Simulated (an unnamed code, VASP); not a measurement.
# TiS2 in two plane-wave programs

Wanted: the spread between two codes on one cell, functional and k mesh.

Method: plane waves, with VASP 6.6.1 beside it; single point at LDA, in the unnamed code.

The database entry behind the starting cell is an old determination (1949), so it need not match the best structure at ambient conditions.

## (1) Starting point

The structure is trigonal, space group P-3m1 (No. 164). Conventional cell: a = 3.412 Å, b = 3.412 Å, c = 5.695 Å, α = 90.00°, β = 90.00°, γ = 120.00°. S has 3 Ti at 2.43 Å nearest. Nearest to Ti lie 6 S at 2.43 Å. Farther neighbours and most contacts between anions are not listed.

## (2) VASP: single point, LDA

A single point gives forces, pressure and levels at one fixed geometry, so differences don't come from the geometry; what else differs is listed under the comparison.

Lines of VASP's logs that name or quote its potential files are left out.

File INCAR:

```
SYSTEM = TiS2
PREC = Accurate
ENCUT = 400
EDIFF = 1E-05
NELM = 100
ISMEAR = 0
SIGMA = 0.05
LREAL = .FALSE.
ALGO = Normal
GGA = CA
NBANDS = 45
LASPH = .TRUE.
LWAVE = .FALSE.
LCHARG = .FALSE.
KPAR = 8
ICORELEVEL = 1
```

File POSCAR:

```
TiS2
1.0
    0.0000000000     -5.9097573554      0.0000000000
    5.1180000000     -2.9548786777      0.0000000000
   -1.7060000000      2.9548786777      5.6950000000
S Ti S
1 3 5
Direct
    0.5833333333      0.2500000000      0.7500000000
    0.6666666667      0.6666666667      0.0000000000
    0.3333333333      0.3333333333      0.0000000000
    0.0000000000      0.0000000000      0.0000000000
    0.2500000000      0.9166666667      0.7500000000
    0.9166666667      0.5833333334      0.7500000000
    0.4166666667      0.7500000000      0.2500000000
    0.0833333333      0.4166666666      0.2500000000
    0.7500000000      0.0833333333      0.2500000000
```

File KPOINTS:

```
Automatic mesh
0
Gamma
4 4 4
0 0 0
```

PAW data sets: S, Ti_sv and S (PBE family, release 64).

Command:

```
$ mpirun -np 8 vasp_std
```

Numbers of over 12 decimals in the logs are rounded to 6 here.

The program printed:

```text
[banner, memory and clock lines left out]
running    8 mpi-ranks, on    1 nodes
 distrk:  each k-point on    1 cores,    8 groups
 distr:  one band on    1 cores,    1 groups

 POSCAR found type information on POSCAR S TiS
 POSCAR found :  3 types and       9 ions
|                                                                             |
|           W    W    AA    RRRRR   N    N  II  N    N   GGGG   !!!           |
|           W    W   A  A   R    R  NN   N  II  NN   N  G    G  !!!           |
|           W    W  A    A  R    R  N N  N  II  N N  N  G       !!!           |
|           W WW W  AAAAAA  RRRRR   N  N N  II  N  N N  G  GGG   !            |
|           WW  WW  A    A  R   R   N   NN  II  N   NN  G    G                |
|           W    W  A    A  R    R  N    N  II  N    N   GGGG   !!!           |
|                                                                             |
|     For optimal performance we recommend to set                             |
|       NCORE = 2 up to number-of-cores-per-socket                            |
|     NCORE specifies how many cores store one orbital (NPAR=cpu/NCORE).      |
|     This setting can greatly improve the performance of VASP for DFT.       |
|     The default, NCORE=1 might be grossly inefficient on modern             |
|     multi-core architectures or massively parallel machines. Do your        |
|     Unfortunately you need to use the default for GW and RPA                |
|     calculations (for HF NCORE is supported but not extensively tested      |
|     yet).                                                                   |
|                                                                             |

|                                                                             |
|               ----> ADVICE to this user running VASP <----                  |
|                                                                             |
|     You enforced a specific xc type in the INCAR file but a different       |
|     [... a line on the potential file left out ...]
|     I HOPE YOU KNOW WHAT YOU ARE DOING!                                     |
|                                                                             |

 LDA part: xc-table for (Slater(with rela. corr.)+CA(PZ))
 , standard interpolation
 POSCAR, INCAR and KPOINTS ok, starting setup
 FFT: planning ... GRIDC
 FFT: planning ... GRID_SOFT
 FFT: planning ... GRID
 WAVECAR not read
 entering main loop
       N       E                     dE             d eps       ncg     rms          rms(c)
DAV:   1     0.751069002720E+03    0.75107E+03   -0.29353E+04  1260   0.137E+03
DAV:   2     0.430730797195E+02   -0.70800E+03   -0.68625E+03  1321   0.425E+02
DAV:   3    -0.681049446335E+02   -0.11118E+03   -0.10808E+03  1905   0.151E+02
DAV:   4    -0.768960424606E+02   -0.87911E+01   -0.87673E+01  1952   0.395E+01
DAV:   5    -0.773439037271E+02   -0.44786E+00   -0.44771E+00  1824   0.746E+00    0.249E+01
DAV:   6    -0.694535937903E+02    0.78903E+01   -0.11011E+02  1673   0.570E+01    0.183E+01
DAV:   7    -0.669462373226E+02    0.25074E+01   -0.52206E+01  1732   0.364E+01    0.864E+00
DAV:   8    -0.660148392631E+02    0.93140E+00   -0.67825E+00  1634   0.140E+01    0.377E+00
DAV:   9    -0.660587296705E+02   -0.43890E-01   -0.45560E-01  1867   0.277E+00    0.252E+00
DAV:  10    -0.660249468354E+02    0.33783E-01   -0.75522E-01  1658   0.470E+00    0.119E+00
DAV:  11    -0.660048089898E+02    0.20138E-01   -0.16193E-01  1669   0.211E+00    0.315E-01
DAV:  12    -0.660043022233E+02    0.50677E-03   -0.84430E-03  1529   0.504E-01    0.182E-01
DAV:  13    -0.660041765771E+02    0.12565E-03   -0.60484E-04  1684   0.133E-01    0.903E-02
DAV:  14    -0.660041851306E+02   -0.85535E-05   -0.30621E-05  1284   0.290E-02
   1 F= -.66004185E+02 E0= -.66002557E+02  d E =-.325608E-02
```

Hardware: 8 MPI ranks of Intel Xeon 6975P-C (Granite Rapids), shared host.

Parts of OUTCAR (step 2):

```text
ion  position               nearest neighbor table
   1  0.583  0.250  0.750-   3 2.43   4 2.43   2 2.43
   2  0.667  0.667  0.000-   9 2.43   6 2.43   7 2.43   8 2.43   5 2.43   1 2.43
   3  0.333  0.333  0.000-   5 2.43   8 2.43   1 2.43   6 2.43   9 2.43   7 2.43
   4  0.000  0.000  0.000-   6 2.43   8 2.43   5 2.43   9 2.43   1 2.43   7 2.43
   5  0.250  0.917  0.750-   3 2.43   4 2.43   2 2.43
   6  0.917  0.583  0.750-   4 2.43   2 2.43   3 2.43
   7  0.417  0.750  0.250-   2 2.43   4 2.43   3 2.43
   8  0.083  0.417  0.250-   4 2.43   3 2.43   2 2.43
   9  0.750  0.083  0.250-   2 2.43   4 2.43   3 2.43

  LATTYP: Found a trigonal (rhomboedric) cell.
 ALAT       =     6.6388831139
 COS(alpha) =     0.6037956319

 Subroutine GETGRP returns: Found  3 space group operations
 (whereof  1 operations were pure point group operations)

The static configuration has the point symmetry C_1 .
 The point group associated with its full space group is C_3 .

 Found     14 irreducible k-points:

   k-points           NKPTS =     14   k-points in BZ     NKDIM =     14   number of bands    NBANDS=     45

   dimension x,y,z NGX =    40 NGY =   40 NGZ =   48
   dimension x,y,z NGXF=    80 NGYF=   80 NGZF=   96

   ENCUT  =  400.0 eV  29.40 Ry    5.42 a.u.   9.64  9.64 10.83*2*pi/ulx,y,z

   NELECT =      72.0000    total number of electrons

 k-points in reciprocal lattice and weights: Automatic mesh
   0.00000000  0.00000000  0.00000000       0.016
   0.25000000 -0.00000000 -0.00000000       0.094
   0.50000000 -0.00000000 -0.00000000       0.047
   0.25000000  0.25000000 -0.00000000       0.094
   0.50000000  0.25000000 -0.00000000       0.094
  -0.25000000  0.25000000 -0.25000000       0.094
  -0.25000000  0.25000000  0.00000000       0.094
   0.50000000  0.50000000 -0.00000000       0.047
   0.00000000  0.00000000  0.25000000       0.031
[...]
0.50000000  0.25000000  0.25000000       0.094
   0.00000000  0.00000000  0.50000000       0.016

 the core state eigenenergies are
   1-  1s  -2393.6327  2s   -199.8062  2p   -144.5689
   2-  1s  -4858.7167  2s   -527.2663  2p   -434.5616
   3-  1s  -4858.7167  2s   -527.2663  2p   -434.5616
   4-  1s  -4858.7167  2s   -527.2663  2p   -434.5616
   5-  1s  -2393.6326  2s   -199.8061  2p   -144.5688
   6-  1s  -2393.6328  2s   -199.8062  2p   -144.5689
   7-  1s  -2393.6326  2s   -199.8061  2p   -144.5688
   8-  1s  -2393.6326  2s   -199.8061  2p   -144.5688
   9-  1s  -2393.6326  2s   -199.8061  2p   -144.5688

 E-fermi :   5.2290

 k-point     1 :       0.0000    0.0000    0.0000
  band No.  band energies     occupation
    ...
     30       2.9197      2.00000
     31       2.9197      2.00000
     32       2.9197      2.00000
     33       2.9197      2.00000
     34       5.2090      1.42789
     35       5.3073      0.02673
     36       5.3073      0.02673
     37       5.6334      0.00000
     38       5.6334      0.00000
     39       6.0288      0.00000
    ...

 k-point     2 :       0.2500   -0.0000   -0.0000
  band No.  band energies     occupation
    ...
     32       3.3758      2.00000
     33       3.5307      2.00000
     34       3.8207      2.00000
     35       4.3433      2.00000
     36       4.9826      2.00000
     37       5.7624      0.00000
     38       5.8612      0.00000
     39       6.1353      0.00000
     40       6.2498      0.00000
     41       6.5079      0.00000
    ...

 k-point     3 :       0.5000   -0.0000   -0.0000
  band No.  band energies     occupation
    ...
     33       3.9766      2.00000
     34       3.9805      2.00000
     35       4.2194      2.00000
     36       4.2194      2.00000
     37       5.0772      1.99998
     38       5.8748      0.00000
     39       5.8748      0.00000
     40       6.5736      0.00000
     41       6.5736      0.00000
     42       6.6546      0.00000
    ...

  Total       -7.4217880     -7.4217880     -5.6156165      0.0000001      0.0000000     -0.0000000
  in kB      -69.0327965    -69.0327965    -52.2329268      0.0000007      0.0000000     -0.0000000
  external PRESSURE =     -63.4328399 kB  Pullay stress =       0.0000000 kB

  energy-cutoff  :      400.00
  volume of cell :      172.25
      direct lattice vectors                 reciprocal lattice vectors
     0.000000000 -5.909757355  0.000000000    -0.097694412 -0.169211685  0.058530875
     5.118000000 -2.954878678  0.000000000     0.195388824  0.000000000  0.058530875
    -1.706000000  2.954878678  5.695000000     0.000000000  0.000000000  0.175592625

 POSITION                                       TOTAL-FORCE (eV/Angst)
 -----------------------------------------------------------------------------------
      0.00000     -1.96992      4.27125         0.000000      0.000000      0.368900
      3.41200     -5.90976      0.00000         0.000071     -0.000017      0.000002
      1.70600     -2.95488      0.00000        -0.000021      0.000071      0.000002
      0.00000      0.00000      0.00000        -0.000051     -0.000053      0.000002
      3.41200     -1.96992      4.27125         0.000000     -0.000000      0.368783
      1.70600     -4.92480      4.27125         0.000000     -0.000000      0.368854
      3.41200     -3.93984      1.42375        -0.000023      0.000017     -0.368848
      1.70600     -0.98496      1.42375         0.000026      0.000011     -0.368848
     -0.00000     -3.93984      1.42375        -0.000004     -0.000028     -0.368848
 -----------------------------------------------------------------------------------
    total drift:                               -0.000000      0.000002      0.000017

  FREE ENERGIE OF THE ION-ELECTRON SYSTEM (eV)
  ---------------------------------------------------
  free  energy   TOTEN  =       -66.0041851306 eV

  energy  without entropy=      -66.0009290531  energy(sigma->0) =      -66.00255709

[... 3 further parts left out ...]
```

This run has no spin polarisation, so a moment on Ti, if there is one, isn't seen. The k-mesh is coarse for a metal. These are scalar-relativistic Kohn-Sham levels of the ground state, with no core hole, so they are not binding energies. The PAW data sets were made with PBE, though LDA sets exist; this is a small mismatch.

## (3) the unnamed code: single point, LDA

The unnamed code runs on its default PAW (the set named soft_2) files.

The same cell, functional (in two slightly different forms), mesh and smearing now go to the unnamed code, which takes its cutoff from its data sets.

File input.yaml:

```yaml
crystal:
  lattice:
    - [0.0, -5.9097573554, 0.0]
    - [5.118, -2.9548786777, 0.0]
    - [-1.706, 2.9548786777, 5.695]
  atoms:
    - { symbol: S, position: [0.5833333333, 0.25, 0.75] }
    - { symbol: Ti, position: [0.6666666667, 0.6666666667, 0.0] }
    - { symbol: Ti, position: [0.3333333333, 0.3333333333, 0.0] }
    - { symbol: Ti, position: [0.0, 0.0, 0.0] }
    - { symbol: S, position: [0.25, 0.9166666667, 0.75] }
    - { symbol: S, position: [0.9166666667, 0.5833333334, 0.75] }
    - { symbol: S, position: [0.4166666667, 0.75, 0.25] }
    - { symbol: S, position: [0.0833333333, 0.4166666666, 0.25] }
    - { symbol: S, position: [0.75, 0.0833333333, 0.25] }
hamiltonian:
  xc: lda
  pseudopotentials: { kind: paw }
kpoints:
  mp_grid: { grid: [4, 4, 4] }
scf:
  occupations: { method: gaussian, width: 0.05 }
  n_extra_bands: 6
output:
  forces: true
  stress: true
  eigenvalues: true
```

Command:

```
$ dft run input.yaml --threads 4 --pin off --max-ram 9216MiB --backend cpu --events-out ev --progress --plain --runs-dir out
```

The program printed:

```text
scf.n_extra_bands = 6 over 36 filled bands (N_el = 72.0): the run solves 42 bands
Engine: dft, aarch64-unknown-linux-gnu
Pseudopotentials: kind: paw
Pseudopotential: S, paw, valence charge 6, recommended cutoff 420 eV (normal), S.paw
Pseudopotential: Ti, paw, valence charge 12, recommended cutoff 420 eV (normal), Ti.paw
Functional definition: SPW92
  exchange = slater_x
  correlation = pw_c
Crystal: 9 atoms, lattice volume = 172.252 Å³
Basis set: ecut = 420 eV, 3355 PW (Γ)
Bands: 42, of which v1, the nominal top of the filled ones, is band 36 counted from 1 (35 counted from 0)
Symmetry: 18 space group operations
Space group: P-3m1 (ITA 164), of the structure as read, at distance tolerance 5.6e-5 Å
k-points: 14 of 64
Non-local potential: S, projectors of the file, l = 0: 2, l = 1: 2, l = 2: 2
Non-local potential: Ti, projectors of the file, l = 0: 3, l = 1: 2, l = 2: 3, l = 3: 1
PAW form: soft (Blöchl's): semilocal exchange-correlation on the pseudo side does not see the compensation charge
PAW frozen core: S, regenerated for the run's functional, and the local potential with it (the file was generated under x = pbe(κ = 0.804, μ = 0.219515), c = pbe(β = 0.066725))
PAW frozen core: Ti, regenerated for the run's functional, and the local potential with it (the file was generated under x = pbe(κ = 0.804, μ = 0.219515), c = pbe(β = 0.066725))
PAW one-centre angular grid: S, 110 points (default); XC on 64 Gauss nodes
PAW one-centre angular grid: Ti, 590 points (default); XC on 64 Gauss nodes
Initial density: superposition of atomic densities (neutral atoms: chi_scale 0, normalization atom), corrected by the library's trained network
Initial wavefunctions: pseudopotential atomic-orbital guess
Functional: x = slater, c = lda
SCF iter   1: F=—  HF=-12580.231071 eV  |F-HF|=—  |Δ(HF+E_count)|=         —  Δρ=6.96e-3  dr2=1.22e-1  ethr=1.77e-3  ⟨swp⟩=4.7  Hψ=2206  notcnv=0
preconditioner: auto → Kerker (q_TF=auto, 2.359 Å⁻¹)  [metal: Δε(μ)=0.077 eV  Ē_g=6.137 eV  σ=0.050 eV  W_gap=0.49  n_scr=34 (ndim 8)  ℏωp=19.6 eV  f_vac=0.009  D(μ)=3.72/eV (n_scr^D=20)]
SCF iter   2: F=—  HF=-12580.219093 eV  |F-HF|=—  |Δ(HF+E_count)|=   1.20e-2  Δρ=3.98e-3  dr2=3.73e-2  ethr=1.70e-4  ⟨swp⟩=1.1  Hψ=702  notcnv=0
SCF iter   3: F=—  HF=-12580.213991 eV  |F-HF|=—  |Δ(HF+E_count)|=   5.10e-3  Δρ=4.36e-4  dr2=4.17e-4  ethr=5.18e-5  ⟨swp⟩=2.0  Hψ=800  notcnv=0  defer=2
SCF iter   4: F=—  HF=-12580.214005 eV  |F-HF|=—  |Δ(HF+E_count)|=   1.43e-5  Δρ=1.36e-4  dr2=1.07e-4  ethr=5.79e-7  ⟨swp⟩=2.1  Hψ=879  notcnv=0  defer=2
SCF iter   5: F=—  HF=-12580.213998 eV  |F-HF|=—  |Δ(HF+E_count)|=   7.50e-6  Δρ=5.05e-5  dr2=1.30e-5  ethr=1.48e-7  ⟨swp⟩=2.0  Hψ=781  notcnv=0  defer=2
SCF iter   6: F=—  HF=-12580.214016 eV  |F-HF|=—  |Δ(HF+E_count)|=   1.89e-5  Δρ=1.45e-5  dr2=1.11e-6  ethr=1.81e-8  ⟨swp⟩=2.0  Hψ=793  notcnv=0  defer=2
SCF iter   7: F=-12580.214016 eV  HF=-12580.214016 eV  |F-HF|=6.03e-9  |Δ(HF+E_count)|=   1.22e-7  Δρ=3.70e-6  dr2=3.79e-8  ethr=1.39e-10  ⟨swp⟩=7.4  Hψ=2547  notcnv=0
SCF 1 converged in 7 iterations: F = -12580.214016 eV  dr2 = 3.79e-8
  greatest PAW one-centre occupation: 0.999 electrons in one spin orbital (limit 2), on the Ti atom at site 3 (counted from 0), in its partial waves of l = 0
SCF converged after 7 iterations
Free energy (F): -12580.214016 eV
Harris-Foulkes:  -12580.214016 eV  (|F-HF|=6.03e-9)
Internal energy: -12580.210873 eV  (E = F + TS)
E sigma→0 (E₀):  -12580.212445 eV
Entropy (-TS):   -0.003143 eV (-0.349 meV/atom)
Fermi energy:    7.582777 eV
--- Per-component energies (eV) ---
  E_band       = -652.336056
  E_kinetic    = 1453.747966
  E_local      = -4723.033387  (includes V_loc(G=0)·N_el)
  E_nonlocal   = 205.983619
  E_hartree    = 1922.143826
  E_xc         = -868.235115
  E_vxc        = -892.184816  (∫ρ·V_xc dr)
  E_paw        = -6405.410764  (= ΣΔE_a)
  E_vpaw       = -541.135736  (= ΣTr[D̂ρ^β])
  E_aug_tail   = 0.000345  (compensation charges beyond the density's cutoff)
  E_ewald      = -4167.304400
  E_core_change = 1.897036  (= ΣΔE_core)
  E_smearing   = -0.003143  (= −TS)
  E_closure    = 0.000000  (closes the sum)
  Σ components = -12580.214016   (vs F -12580.214016, Δ=0.00e0)
--- Forces (eV/Å), atoms counted from 1 ---
  atom   1  S      0.00000000     0.00000000     0.42034548
  atom   2  Ti    -0.00000000     0.00000000    -0.00000000
  atom   3  Ti    -0.00000000     0.00000000     0.00000000
  atom   4  Ti     0.00000000     0.00000000     0.00000000
  atom   5  S      0.00000000     0.00000000     0.42034548
  atom   6  S      0.00000000     0.00000000     0.42034548
  atom   7  S     -0.00000000    -0.00000000    -0.42034548
  atom   8  S     -0.00000000    -0.00000000    -0.42034548
  atom   9  S     -0.00000000    -0.00000000    -0.42034548
  max |Σ_I F_I| component: 5.55e-17 eV/Å
--- Stress (GPa, compression-positive) ---
       -6.876552       0.000000      -0.000000
       -0.000000      -6.876552      -0.000000
       -0.000000      -0.000000      -5.114240
  P = ⅓ Tr σ = -6.2891 GPa (-62.891 kbar)
--- Band table (eV; the first three rows and the last of 14) ---
  k-point 0: bands = [... 32 lower, 5.2809, 7.5639, 7.6587, 7.6587, 7.9891, 7.9891, 8.3858, 8.6552, ... 2 higher]
  k-point 1: bands = [... 32 lower, 5.3576, 6.3614, 7.5661, 7.5661, 7.9804, 7.9804, 8.6419, 8.6585, ... 2 higher]
  k-point 2: bands = [... 32 lower, 5.0858, 5.0858, 7.4789, 7.4789, 7.9700, 7.9700, 8.6457, 8.6457, ... 2 higher]
  k-point 13: bands = [... 32 lower, 5.9236, 6.3260, 6.4008, 6.7799, 7.7850, 7.9452, 8.0202, 8.9517, ... 2 higher]
```

It took 1.8 s on 4 threads of Arm Neoverse V2, shared host; peak memory 0.52 GiB; 5.1 s of CPU time.

The run ends at a pressure of -6.29 GPa, with forces up to 0.42 eV/Å.

## (4) Side by side

Known differences besides the potentials themselves: the two LDA forms differ slightly; the cutoff is 420 eV in the unnamed code and 400 eV in VASP; the unnamed code makes its cores anew for this functional, VASP keeps those of its PBE data sets; VASP's log shows a relativistic correction to its local exchange, the unnamed code's none. Total energies have different zeros and are not compared.

The two programs side by side:

```csv
quantity,unnamed code,VASP,difference
pressure (GPa),-6.29,-6.34,+0.05
```

Forces (eV/Å; atoms numbered as in POSCAR):

```csv
atom,"unnamed code x, y, z","VASP x, y, z"
S1,"0.000, 0.000, 0.420","0.000, 0.000, 0.369"
Ti2,"0.000, 0.000, 0.000","0.000, 0.000, 0.000"
Ti3,"0.000, 0.000, 0.000","0.000, 0.000, 0.000"
Ti4,"0.000, 0.000, 0.000","0.000, 0.000, 0.000"
S5,"0.000, 0.000, 0.420","0.000, 0.000, 0.369"
S6,"0.000, 0.000, 0.420","0.000, 0.000, 0.369"
S7,"0.000, 0.000, -0.420","0.000, 0.000, -0.369"
S8,"0.000, 0.000, -0.420","0.000, 0.000, -0.369"
S9,"0.000, 0.000, -0.420","0.000, 0.000, -0.369"
```

The forces differ by 24 meV/Å r.m.s., which is 14.0 % of the r.m.s. force of 0.17 eV/Å (both taken over all components). The unnamed code's pressure holds a Pulay correction of 0.02 GPa; VASP's holds none.

## (5) What the set-up changes

Further runs change the set-up of one program: the unnamed code's method, potentials or start, or VASP's data sets, cutoff or form of LDA. The table gives the unnamed code less VASP for each quantity, since a change that brings one quantity closer may part another.

```csv
run,r.m.s. force difference (meV/Å),pressure (GPa)
as above,24,0.054
cores kept as stored,16,0.16
The unnamed code's all-electron LAPW method,23,0.080
The unnamed code's larger PAW set (cutoff 910 eV),23,0.083
norm-conserving potentials (cutoff 1143 eV),25,0.065
```

Wall times of the further runs, in the table's order: the unnamed code 1.3 s, the unnamed code 13 s, the unnamed code 6.9 s and the unnamed code 7 s, on 4 threads of Arm Neoverse V2, shared host.

## (6) Results

```json
{"r.m.s. force difference (single point, LDA)": "24 meV/Å"}
```

What this shows: The r.m.s. force difference is 24 meV/Å (single point, LDA), beyond the 12 meV/Å picked in this series as the mark of a large difference. Single point, LDA, cores kept as stored: r.m.s. force difference goes from 24 to 16 meV/Å; the difference in pressure goes from 0.054 to 0.16 GPa. Single point, LDA, the unnamed code's all-electron LAPW method: the difference in pressure goes from 0.054 to 0.080 GPa. Single point, LDA, the unnamed code's larger PAW set (cutoff 910 eV): the difference in pressure goes from 0.054 to 0.083 GPa. Such differences can come from data sets, numerical settings and the points named under the comparisons, not from the functional's error against experiment.

[Lines on the potential files, build, host, timing and source positions are cut from VASP's logs without a mark.]

[Logs are printed without paths, hosts, clocks, repeated set-up lines and the standing remarks that a program may print on its own settings, such as how far it seeks lower states.]

[Hosts, paths, dates, database ids (printed as entryN), source tags and the programs' standing remarks are cut or masked in the printed files.]

[VASP's PBE data sets in a run with another functional are called a small mismatch above; for pressures it isn't always small: they can move by 1 GPa and more.]
